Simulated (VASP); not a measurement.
# Ir3Os (Pm-3m) in VASP: a series of runs, part 2 of 2

VASP 6.6.1. The steps go on from the part before.

## (3) Single point, LDA

INCAR

```
ALGO = Normal
EDIFF = 1E-7
ENCUT = 520
ISIF = 2
ISMEAR = -1
LASPH = True
LCHARG = True
LELF = True
LREAL = False
LVHAR = True
LWAVE = False
NBANDS = 26
NELM = 100
PREC = Accurate
SIGMA = 0.15
```

KPOINTS

```
k-points
0
Gamma
  6 6 6
```

POSCAR

```
Ir3Os
1.0
    3.8480740000      0.0000000000      0.0000000000
    0.0000000000      3.8480740000      0.0000000000
    0.0000000000      0.0000000000      3.8480740000
Os Ir
1 3
Direct
    0.0000000000      0.0000000000      0.0000000000
    0.0000000000      0.5000000000      0.5000000000
    0.5000000000      0.5000000000      0.0000000000
    0.5000000000      0.0000000000      0.5000000000
```

Potentials or basis: VASP PAW LDA potentials, release 64 (Os, Ir).

Run with:

```
cat potpaw_LDA.64/Os/POTCAR potpaw_LDA.64/Ir/POTCAR > POTCAR
mpirun -np 1 vasp_std > vasp.out
```

OUTCAR:

```text
EDIFF = 1E-7
   ENCUT = 520
   ISIF = 2
   ISMEAR = -1
   LASPH = True
   LREAL = False
   NELM = 100
   PREC = Accurate

 ion  position               nearest neighbor table
   1  0.000  0.000  0.000-   2 2.72   3 2.72   4 2.72   2 2.72   4 2.72   2 2.72   3 2.72   2 2.72
                             3 2.72   4 2.72   4 2.72   3 2.72
   2  0.000  0.500  0.500-   1 2.72   3 2.72   4 2.72   1 2.72   3 2.72   1 2.72   4 2.72   1 2.72
                             3 2.72   4 2.72   3 2.72   4 2.72
   3  0.500  0.500  0.000-   1 2.72   2 2.72   4 2.72   2 2.72   4 2.72   1 2.72   4 2.72   4 2.72
                             1 2.72   2 2.72   2 2.72   1 2.72
   4  0.500  0.000  0.500-   1 2.72   2 2.72   3 2.72   1 2.72   3 2.72   2 2.72   3 2.72   3 2.72
                             1 2.72   2 2.72   1 2.72   2 2.72

  LATTYP: Found a simple cubic cell.
 ALAT       =     3.8480740000

  Lattice vectors:

 A1 = (   3.8480740000,   0.0000000000,   0.0000000000)
 A2 = (   0.0000000000,   3.8480740000,   0.0000000000)
 A3 = (   0.0000000000,   0.0000000000,   3.8480740000)

Analysis of symmetry for initial positions (statically):
=====================================================================
 Subroutine PRICEL returns:
 Original cell was already a primitive cell.

 Routine SETGRP: Setting up the symmetry group for a
 simple cubic supercell.

 Subroutine GETGRP returns: Found 48 space group operations
 (whereof 48 operations were pure point group operations)
 out of a pool of 48 trial point group operations.

The static configuration has the point symmetry O_h .

Analysis of symmetry for dynamics (positions and initial velocities):
=====================================================================
 Subroutine PRICEL returns:
 Original cell was already a primitive cell.

 Routine SETGRP: Setting up the symmetry group for a
 simple cubic supercell.

 Subroutine GETGRP returns: Found 48 space group operations
 (whereof 48 operations were pure point group operations)
 out of a pool of 48 trial point group operations.

The dynamic configuration has the point symmetry O_h .

 Subroutine INISYM returns: Found 48 space group operations
 (whereof 48 operations are pure point group operations),
 and found     1 'primitive' translations

----------------------------------------------------------------------------------------

                                     Primitive cell

  volume of cell :      56.9810

  direct lattice vectors                    reciprocal lattice vectors
     3.848074000  0.000000000  0.000000000     0.259870262  0.000000000  0.000000000
     0.000000000  3.848074000  0.000000000     0.000000000  0.259870262  0.000000000
     0.000000000  0.000000000  3.848074000     0.000000000  0.000000000  0.259870262

  length of vectors
     3.848074000  3.848074000  3.848074000     0.259870262  0.259870262  0.259870262

  position of ions in fractional coordinates (direct lattice)
     0.000000000  0.000000000  0.000000000
     0.000000000  0.500000000  0.500000000
     0.500000000  0.500000000  0.000000000
     0.500000000  0.000000000  0.500000000

  ion indices of the primitive-cell ions
   primitive index   ion index
                 1           1
[... 26 lines left out ...]
 ===========================================

 Found     20 irreducible k-points:

 Following reciprocal coordinates:
            Coordinates               Weight
  0.000000  0.000000  0.000000      1.000000
  0.166667  0.000000  0.000000      6.000000
  0.333333  0.000000  0.000000      6.000000
  0.500000  0.000000  0.000000      3.000000
  0.166667  0.166667  0.000000     12.000000
  0.333333  0.166667  0.000000     24.000000
[... 12 lines left out ...]
  0.500000  0.500000  0.333333      6.000000
  0.500000  0.500000  0.500000      1.000000
   k-points           NKPTS =     20   k-points in BZ     NKDIM =     20   number of bands    NBANDS=     26
   number of dos      NEDOS =    301   number of ions     NIONS =      4
   total plane-waves  NPLWV =  27000
   dimension x,y,z NGX =    30 NGY =   30 NGZ =   30
   dimension x,y,z NGXF=    60 NGYF=   60 NGZF=   60
   ions per type =               1   3
   NGX,Y,Z   is equivalent  to a cutoff of  12.96, 12.96, 12.96 a.u.
   NGXF,Y,Z  is equivalent  to a cutoff of  25.92, 25.92, 25.92 a.u.
 SYSTEM =  unknown system
   PREC   = accura    normal or accurate (medium, high low for compatibility)
   ISTART =      0    job   : 0-new  1-cont  2-samecut
   ICHARG =      2    charge: 1-file 2-atom 10-const
   ISPIN  =      1    spin polarized calculation?
   LNONCOLLINEAR =      F non collinear calculations
   LSORBIT =      F    spin-orbit coupling
   LASPH  =      T    aspherical Exc in radial PAW
   ENCUT  =  520.0 eV  38.22 Ry    6.18 a.u.   7.15  7.15  7.15*2*pi/ulx,y,z
   NELM   =    100;   NELMIN=  2; NELMDL= -5     # of ELM steps
   EDIFF  = 0.1E-06   stopping-criterion for ELM
   LREAL  =      F    real-space projection
   EDIFFG = 0.1E-05   stopping-criterion for IOM
   NSW    =      0    number of steps for IOM
   IBRION =     -1    ionic relax: 0-MD 1-quasi-New 2-CG
   NFREE  =      0    steps in history (QN), initial steepest desc. (CG)
   ISIF   =      2    stress and relaxation
   ISYM   =      2    0-nonsym 1-usesym 2-fastsym
   POTIM  = 0.5000    time-step for ionic-motion
   TEBEG  =    0.0;   TEEND  =   0.0 temperature during run
   PSTRESS=    0.0 pullay stress
   NELECT =      35.0000    total number of electrons
   NUPDOWN=      -1.0000    fix difference up-down
   EMIN   =  10.00;   EMAX   =-10.00  energy-range for DOS
   EFERMI =   0.00;   METHOD = LEGACY
   ISMEAR =    -1;   SIGMA  =   0.15  broadening in eV -4-tet -1-fermi 0-gaus
   EFERMI_NEDOS =   21; number of points for ismear=-14 and -15
   IALGO  =     38    algorithm
   IMIX   =      4    mixing-type and parameters
     AMIX     =   0.40;   BMIX     =  1.00
     AMIX_MAG =   1.60;   BMIX_MAG =  1.00
  volume/ion in A,a.u.               =      14.25        96.13
  Fermi-wavevector in a.u.,A,eV,Ry     =   1.391620  2.629781 26.349140  1.936607
  Thomas-Fermi vector in A             =   2.515442
   LORBIT       =      0    0 simple, 1 ext, 2 COOP (PROOUT), +10 PAW based schemes
   GGA     = CA    functional components
   LHFCALC =     F    Hartree Fock is set to
   AEXX    =    0.0000 exact exchange contribution
   IVDW    =     0    specifies the selected vdW correction
   LEPSILON=     F    determine dielectric tensor
   LRPA    =     F    only Hartree local field effects (RPA)
 non-spin polarized calculation
  energy-cutoff  :      520.00
  volume of cell :       56.98
 maximum number of plane-waves:      1568
 NGX is ok and might be reduce to    30
   NGX = 15   NGY = 15   NGZ = 15

 number of electron      34.9999998 magnetization

 Free energy of the ion-electron system (eV)
  ---------------------------------------------------
  ext. energy  EPLUGINS =         0.00000000
  ---------------------------------------------------
  free energy    TOTEN  =       -43.59608321 eV

  energy without entropy =      -43.32263001  energy(sigma->0) =      -43.45935661

 E-fermi :   9.8907     XC(G=0): -14.0944

 val. band max:        9.8904306890   @ k =   0.3333   0.3333   0.0000
 cond. band min:       9.9059853706   @ k =   0.3333   0.1667   0.0000
 fundamental gap:      0.0155546816
 Fermi energy:         9.8906880225

 k-point     1 :       0.0000    0.0000    0.0000
  band No.  band energies     occupation
      1      -1.0354      2.00000
      2       2.1207      2.00000
      3       2.1743      2.00000
      4       2.1743      2.00000
      5       2.7310      2.00000
      6       2.7310      2.00000
[... 569 lines left out ...]
     25      17.4331      0.00000
     26      17.4331      0.00000

------------------------ aborting loop because EDIFF is reached ----------------------------------------

  FORCE on cell =-STRESS in cart. coord.  units (eV):
  Direction    XX          YY          ZZ          XY          YZ          ZX
  --------------------------------------------------------------------------------------
  -------------------------------------------------------------------------------------
  Total       -3.4932329     -3.4932329     -3.4932329     -0.0000000      0.0000000      0.0000000
  in kB      -98.2217980    -98.2217980    -98.2217980     -0.0000000      0.0000000      0.0000000
  external PRESSURE =     -98.2217980 kB  Pullay stress =       0.0000000 kB

 VOLUME and BASIS-vectors are now :
 -----------------------------------------------------------------------------
  energy-cutoff  :      520.00
  volume of cell :       56.98
      direct lattice vectors                 reciprocal lattice vectors
     3.848074000  0.000000000  0.000000000     0.259870262  0.000000000  0.000000000
     0.000000000  3.848074000  0.000000000     0.000000000  0.259870262  0.000000000
     0.000000000  0.000000000  3.848074000     0.000000000  0.000000000  0.259870262

 POSITION                                       TOTAL-FORCE (eV/Angst)
 -----------------------------------------------------------------------------------
      0.00000      0.00000      0.00000         0.000000      0.000000      0.000000
      0.00000      1.92404      1.92404         0.000000      0.000000      0.000000
      1.92404      1.92404      0.00000         0.000000      0.000000      0.000000
      1.92404      0.00000      1.92404         0.000000      0.000000      0.000000
 -----------------------------------------------------------------------------------
    total drift:                                0.000000      0.000000     -0.000000

  FREE ENERGIE OF THE ION-ELECTRON SYSTEM (eV)
  ---------------------------------------------------
  free  energy   TOTEN  =       -43.5960832053 eV

  energy  without entropy=      -43.3226300105  energy(sigma->0) =      -43.45935661
```

stdout:

```text
POSCAR found type information on POSCAR OsIr
 POSCAR found :  2 types and       4 ions
 scaLAPACK will be used
 LDA part: xc-table for (Slater(with rela. corr.)+CA(PZ))
 , standard interpolation
 POSCAR, INCAR and KPOINTS ok, starting setup
 FFT: planning ... GRIDC
 FFT: planning ... GRID_SOFT
 FFT: planning ... GRID
 WAVECAR not read
 entering main loop
```

It took 52 s on 1 thread of AMD EPYC 7R13, shared host; peak memory 0.14 GiB.

What came out:

```
Free energy            : -43.5961 eV
Pressure               : -9.8 GPa
Band gap on the k mesh : zero (an odd number of electrons rules out a gap without spin polarisation)
```

Caveat: the cell stands under tension; spin-orbit coupling is left out, which moves the levels of the heavy elements.

## (4) Single point, BLYP

INCAR

```
  AGGAC = 1.0
  AGGAX = 1.0
  ALDAC = 0.0
  ALDAX = 1.0
  ALGO = Normal
  EDIFF = 1E-7
  ENCUT = 520
  GGA = B5
  ISIF = 2
  ISMEAR = -1
  LASPH = T
  LCHARG = F
  LREAL = F
  LWAVE = F
  NBANDS = 26
  NELM = 100
  PREC = Accurate
  SIGMA = 0.15
```

KPOINTS is that of step 3.

POSCAR is that of step 3.

Potentials or basis: VASP PAW PBE potentials, release 64 (Os, Ir).

Run with:

```
cat potpaw_PBE.64/Os/POTCAR potpaw_PBE.64/Ir/POTCAR > POTCAR
mpirun -np 1 vasp_std > vasp.out
```

Run time: 86 s. Hardware: 1 thread of AMD EPYC 7R13, shared host; peak memory 0.15 GiB.

Results (log left out):

| Item | Value |
| --- | --- |
| Free energy | -31.7002 eV |
| Pressure | 25.8 GPa |
| Band gap on the k mesh | zero (an odd number of electrons rules out a gap without spin polarisation) |

Levels at points of the mesh, in eV from the Fermi level:
| k point | band 15 | band 16 | band 17 | band 18 | band 19 | band 20 | band 21 | band 22 |
| --- | --- | --- | --- | --- | --- | --- | --- | --- |
| (0.00, 0.00, 0.00) | 1.42 | 1.47 | 1.47 | 1.47 | 2.12 | 2.12 | 2.12 | 2.24 |
| (0.50, 0.00, 0.00) | -1.78 | -1.31 | -1.31 | -1.15 | -0.25 | 0.37 | 1.47 | 2.23 |
| (0.50, 0.50, 0.00) | -2.40 | -1.48 | -1.38 | -1.35 | -0.76 | -0.76 | 2.92 | 2.92 |
| (0.50, 0.50, 0.50) | -0.26 | -0.26 | 0.88 | 0.88 | 0.88 | 1.46 | 1.46 | 1.46 |

Caveat: the cell stands under pressure; the PAW data sets were made with another functional, which shifts forces and pressure a little; spin-orbit coupling is left out, which moves the levels of the heavy elements.

## (5) The runs side by side

```csv
level,potentials or basis,gap on the mesh (eV),pressure (GPa)
PBEsol,"VASP PAW PBE potentials, release 64 (Os, Ir)",none,-5.2
LDA,"VASP PAW LDA potentials, release 64 (Os, Ir)",none,-9.8
BLYP,"VASP PAW PBE potentials, release 64 (Os, Ir)",none,25.8
```

Alike in all rows: task single point; no spin polarisation; cell as given; k mesh 6 × 6 × 6; cutoff (eV) 520; smearing fermi-dirac 0.15 eV.

Caveats: spin-orbit coupling is left out, which moves the levels of the heavy elements; the cell stands under tension (at least some runs); the PAW data sets were made with another functional, which shifts forces and pressure a little (at least some runs); the cell stands under pressure (at least some runs).

Absolute energies hang on the potentials; compare differences alone.
